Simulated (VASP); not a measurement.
# As2Ru in VASP: further runs

The runs below take As2Ru through single point, with PBE.

All numbers are computed with VASP 6.6.1; they aren't measurements. Logs are shortened: lines on timing, memory, paths and dates and some standing lists are left out, and cuts for length are marked.

## Step 1: Starting point

The cell holds a slab with vacuum, 9 atoms: a = 2.969 Å, b = 5.428 Å, c = 19.833 Å, α = 90.00°, β = 90.00°, γ = 90.00°.

## Step 2: Single point, PBE

The input, INCAR:

```
PREC = Accurate
ENCUT = 300
EDIFF = 1E-7
ISMEAR = 1
SIGMA = 0.1
LREAL = F
LASPH = T
NELM = 120
ALGO = Normal
ISIF = 2
LWAVE = F
LCHARG = F
LDIPOL = T
IDIPOL = 3
DIPOL = 0.5 0.5 0.500
GGA = PE
NBANDS = 53
LVHAR = T
LVACPOTAV = T
```

The input, KPOINTS:

```
Automatic mesh
0
Gamma
  14 8 1
```

The input, POSCAR:

```
As2Ru
1.0
    2.9685000000      0.0000000000      0.0000000000
    0.0000000000      5.4279000000      0.0000000000
    0.0000000000      0.0000000000     19.8331311200
As Ru
6 3
Direct
    0.5000000000      0.6700000000      0.3025240928
    0.5000000000      0.3300000000      0.3857046612
    0.0000000000      0.8300000000      0.4584097158
    0.0000000000      0.1700000000      0.5415902842
    0.5000000000      0.6700000000      0.6142953388
    0.5000000000      0.3300000000      0.6974759072
    0.0000000000      0.0000000000      0.3441143770
    0.5000000000      0.5000000000      0.5000000000
    0.0000000000      0.0000000000      0.6558856230
```

Potentials or basis: VASP PAW PBE potentials, release 64 (As, Ru_pv).

On the command line:

```
> cat potpaw_PBE.64/As/POTCAR potpaw_PBE.64/Ru_pv/POTCAR > POTCAR
> mpirun -np 1 vasp_std > vasp.out
```

OUTCAR:

```text
PREC = Accurate
   ENCUT = 300
   EDIFF = 1E-7
   ISMEAR = 1
   LREAL = F
   LASPH = T
   NELM = 120
   ISIF = 2
   GGA = PE

 Found     40 irreducible k-points:

 Following reciprocal coordinates:
            Coordinates               Weight
  0.000000  0.000000  0.000000      1.000000
  0.071429  0.000000  0.000000      2.000000
  0.142857  0.000000  0.000000      2.000000
  0.214286  0.000000  0.000000      2.000000
  0.285714  0.000000  0.000000      2.000000
  0.357143  0.000000  0.000000      2.000000
   k-points           NKPTS =     40   k-points in BZ     NKDIM =     40   number of bands    NBANDS=     53
   number of dos      NEDOS =    301   number of ions     NIONS =      9
   total plane-waves  NPLWV =  64512
   dimension x,y,z NGX =    18 NGY =   32 NGZ =  112
   dimension x,y,z NGXF=    36 NGYF=   64 NGZF=  224
   ions per type =               6   3
   NGX,Y,Z   is equivalent  to a cutoff of  10.08,  9.80,  9.39 a.u.
   NGXF,Y,Z  is equivalent  to a cutoff of  20.16, 19.60, 18.78 a.u.
 SYSTEM =  unknown system
   PREC   = accura    normal or accurate (medium, high low for compatibility)
   ISTART =      0    job   : 0-new  1-cont  2-samecut
   ICHARG =      2    charge: 1-file 2-atom 10-const
   ISPIN  =      1    spin polarized calculation?
   LNONCOLLINEAR =      F non collinear calculations
   LSORBIT =      F    spin-orbit coupling
   LASPH  =      T    aspherical Exc in radial PAW
   ENCUT  =  300.0 eV  22.05 Ry    4.70 a.u.   4.19  7.67 28.01*2*pi/ulx,y,z
   NELM   =    120;   NELMIN=  2; NELMDL= -5     # of ELM steps
   EDIFF  = 0.1E-06   stopping-criterion for ELM
   LREAL  =      F    real-space projection
   EDIFFG = 0.1E-05   stopping-criterion for IOM
   NSW    =      0    number of steps for IOM
   IBRION =     -1    ionic relax: 0-MD 1-quasi-New 2-CG
   NFREE  =      0    steps in history (QN), initial steepest desc. (CG)
   ISIF   =      2    stress and relaxation
   ISYM   =      2    0-nonsym 1-usesym 2-fastsym
   POTIM  = 0.5000    time-step for ionic-motion
   TEBEG  =    0.0;   TEEND  =   0.0 temperature during run
   PSTRESS=    0.0 pullay stress
   NELECT =      72.0000    total number of electrons
   NUPDOWN=      -1.0000    fix difference up-down
   EMIN   =  10.00;   EMAX   =-10.00  energy-range for DOS
   EFERMI =   0.00;   METHOD = LEGACY
   ISMEAR =     1;   SIGMA  =   0.10  broadening in eV -4-tet -1-fermi 0-gaus
   EFERMI_NEDOS =   21; number of points for ismear=-14 and -15
   IALGO  =     38    algorithm
   IMIX   =      4    mixing-type and parameters
     AMIX     =   0.40;   BMIX     =  1.00
     AMIX_MAG =   1.60;   BMIX_MAG =  1.00
  volume/ion in A,a.u.               =      35.51       239.62
  Fermi-wavevector in a.u.,A,eV,Ry     =   0.996167  1.882483 13.501731  0.992349
  Thomas-Fermi vector in A             =   2.128237
   LORBIT       =      0    0 simple, 1 ext, 2 COOP (PROOUT), +10 PAW based schemes
   GGA     = PE    functional components
   LHFCALC =     F    Hartree Fock is set to
   AEXX    =    0.0000 exact exchange contribution
   IVDW    =     0    specifies the selected vdW correction
   LEPSILON=     F    determine dielectric tensor
   LRPA    =     F    only Hartree local field effects (RPA)
 non-spin polarized calculation
 Methfessel and Paxton  Order N= 1 SIGMA  =   0.10
  energy-cutoff  :      300.00
  volume of cell :      319.57
 maximum number of plane-waves:      3811
 NGX is ok and might be reduce to    18
   NGX =  9   NGY = 15   NGZ = 57

 dipolmoment           0.000000      0.000000     -0.000000 electrons x Angstroem

 number of electron      72.0000046 magnetization

 dipolmoment           0.000000      0.000000      0.000000 electrons x Angstroem

 Free energy of the ion-electron system (eV)
  ---------------------------------------------------
  ext. energy  EPLUGINS =         0.00000000
  ---------------------------------------------------
  free energy    TOTEN  =       -56.11582374 eV

  energy without entropy =      -56.11939766  energy(sigma->0) =      -56.11701505

 E-fermi :   1.3273     XC(G=0):  -6.3377

 val. band max:        1.3182620270   @ k =   0.2857   0.3750   0.0000
 cond. band min:       1.3309832644   @ k =   0.1429   0.5000   0.0000
 fundamental gap:      0.0127212374
 Fermi energy:         1.3273203607

 k-point     1 :       0.0000    0.0000    0.0000
  band No.  band energies     occupation
      1     -41.5735      2.00000
      2     -41.4848      2.00000
      3     -41.2634      2.00000
      4     -41.2633      2.00000
      5     -41.2139      2.00000
      6     -41.1346      2.00000
[... 40 lines left out ...]
     47       6.0733      0.00000
     48       6.3501      0.00000

 k-point     2 :       0.0714    0.0000    0.0000
  band No.  band energies     occupation
      1     -41.5720      2.00000
      2     -41.4957      2.00000
      3     -41.2619      2.00000
      4     -41.2618      2.00000
      5     -41.2129      2.00000
      6     -41.1454      2.00000
[... 40 lines left out ...]
     47       6.0898      0.00000
     48       6.4214      0.00000

 k-point     3 :       0.1429    0.0000    0.0000
  band No.  band energies     occupation
      1     -41.5679      2.00000
      2     -41.5263      2.00000
      3     -41.2578      2.00000
      4     -41.2577      2.00000
      5     -41.2100      2.00000
      6     -41.1757      2.00000
[... 40 lines left out ...]
     47       5.7673      0.00000
     48       5.8819      0.00000

 k-point     4 :       0.2143    0.0000    0.0000
  band No.  band energies     occupation
      1     -41.5702      2.00000
      2     -41.5618      2.00000
      3     -41.2519      2.00000
      4     -41.2518      2.00000
      5     -41.2192      2.00000
      6     -41.2192      2.00000
[... 40 lines left out ...]
     47       5.0987      0.00000
     48       5.7340      0.00000

 k-point     5 :       0.2857    0.0000    0.0000
  band No.  band energies     occupation
      1     -41.6186      2.00000
      2     -41.5552      2.00000
      3     -41.2672      2.00000
      4     -41.2672      2.00000
      5     -41.2453      2.00000
      6     -41.2453      2.00000
[... 40 lines left out ...]
     47       5.2893      0.00000
     48       6.0984      0.00000

 k-point     6 :       0.3571    0.0000    0.0000
  band No.  band energies     occupation
      1     -41.6620      2.00000
      2     -41.5491      2.00000
      3     -41.3103      2.00000
      4     -41.3103      2.00000
      5     -41.2393      2.00000
      6     -41.2393      2.00000
[... 40 lines left out ...]
     47       5.7098      0.00000
     48       6.1323      0.00000

 [... further k-points ...]

 [bands above 48 left out]

------------------------ aborting loop because EDIFF is reached ----------------------------------------

  FORCE on cell =-STRESS in cart. coord.  units (eV):
  Direction    XX          YY          ZZ          XY          YZ          ZX
  --------------------------------------------------------------------------------------
  -------------------------------------------------------------------------------------
  Total        3.3649807      3.3784352     -0.4403696      0.0000000      2.1761469      0.0000000
  in kB       16.8706954     16.9381513     -2.2078407      0.0000000     10.9103483      0.0000000
  external PRESSURE =      10.5336687 kB  Pullay stress =       0.0000000 kB

 VOLUME and BASIS-vectors are now :
 -----------------------------------------------------------------------------
  energy-cutoff  :      300.00
  volume of cell :      319.57
      direct lattice vectors                 reciprocal lattice vectors
     2.968500000  0.000000000  0.000000000     0.336870473  0.000000000  0.000000000
     0.000000000  5.427900000  0.000000000     0.000000000  0.184233313  0.000000000
     0.000000000  0.000000000 19.833131120     0.000000000  0.000000000  0.050420682

 POSITION                                       TOTAL-FORCE (eV/Angst)
 -----------------------------------------------------------------------------------
      1.48425      3.63669      6.00000        -0.000000      0.029447     -0.831727
      1.48425      1.79121      7.64973        -0.000000      0.139510     -0.418468
      0.00000      4.50516      9.09170        -0.000000      0.014912     -1.113790
      0.00000      0.92274     10.74143         0.000000     -0.014912      1.113790
      1.48425      3.63669     12.18340         0.000000     -0.139510      0.418468
      1.48425      1.79121     13.83313         0.000000     -0.029447      0.831727
      0.00000      0.00000      6.82487         0.000000     -0.495771      1.691820
      1.48425      2.71395      9.91657         0.000000      0.000000      0.000000
      0.00000      0.00000     13.00827         0.000000      0.495771     -1.691820
 -----------------------------------------------------------------------------------
    total drift:                                0.000000      0.000000      0.000000

  FREE ENERGIE OF THE ION-ELECTRON SYSTEM (eV)
  ---------------------------------------------------
  free  energy   TOTEN  =       -56.1158237436 eV

  energy  without entropy=      -56.1193976625  energy(sigma->0) =      -56.11701505

 vacuum level on the upper side and lower side of the slab         6.212         6.212
```

It took 4.6 min on 1 thread of AMD EPYC 9R45 (Zen 5), shared host; peak memory 0.34 GiB.

The run converged, but some of its settings lie outside the range that counts as converged, so its numbers aren't taken as properties of the slab.

What came out:

* Free energy: -56.1158 eV
* Largest force: 1.763 eV/Å
* Band gap on the k mesh: none (metal or under the smearing width)
* Work function of the upper face: 4.88 eV
* Work function of the lower face: 4.88 eV

## Step 3: Single point, PBE

INCAR, as its differences from that of step 2:

```diff
@@ -1,3 +1,3 @@
 PREC = Accurate
-ENCUT = 300
+ENCUT = 350
 EDIFF = 1E-7
```

KPOINTS is that of step 2.

POSCAR is that of step 2.

Potentials or basis: VASP PAW PBE potentials, release 64 (As, Ru_pv).

On the command line:

```
> cat potpaw_PBE.64/As/POTCAR potpaw_PBE.64/Ru_pv/POTCAR > POTCAR
> mpirun -np 1 vasp_std > vasp.out
```

Run time: 6.4 min. Hardware: 1 thread of AMD EPYC 9R45 (Zen 5), shared host; peak memory 0.41 GiB.

The run converged, but some of its settings lie outside the range that counts as converged, so its numbers aren't taken as properties of the slab.

Results:

- Free energy: -56.1007 eV
- Largest force: 1.762 eV/Å
- Band gap on the k mesh: none (metal or under the smearing width)
- Work function of the upper face: 4.88 eV
- Work function of the lower face: 4.88 eV
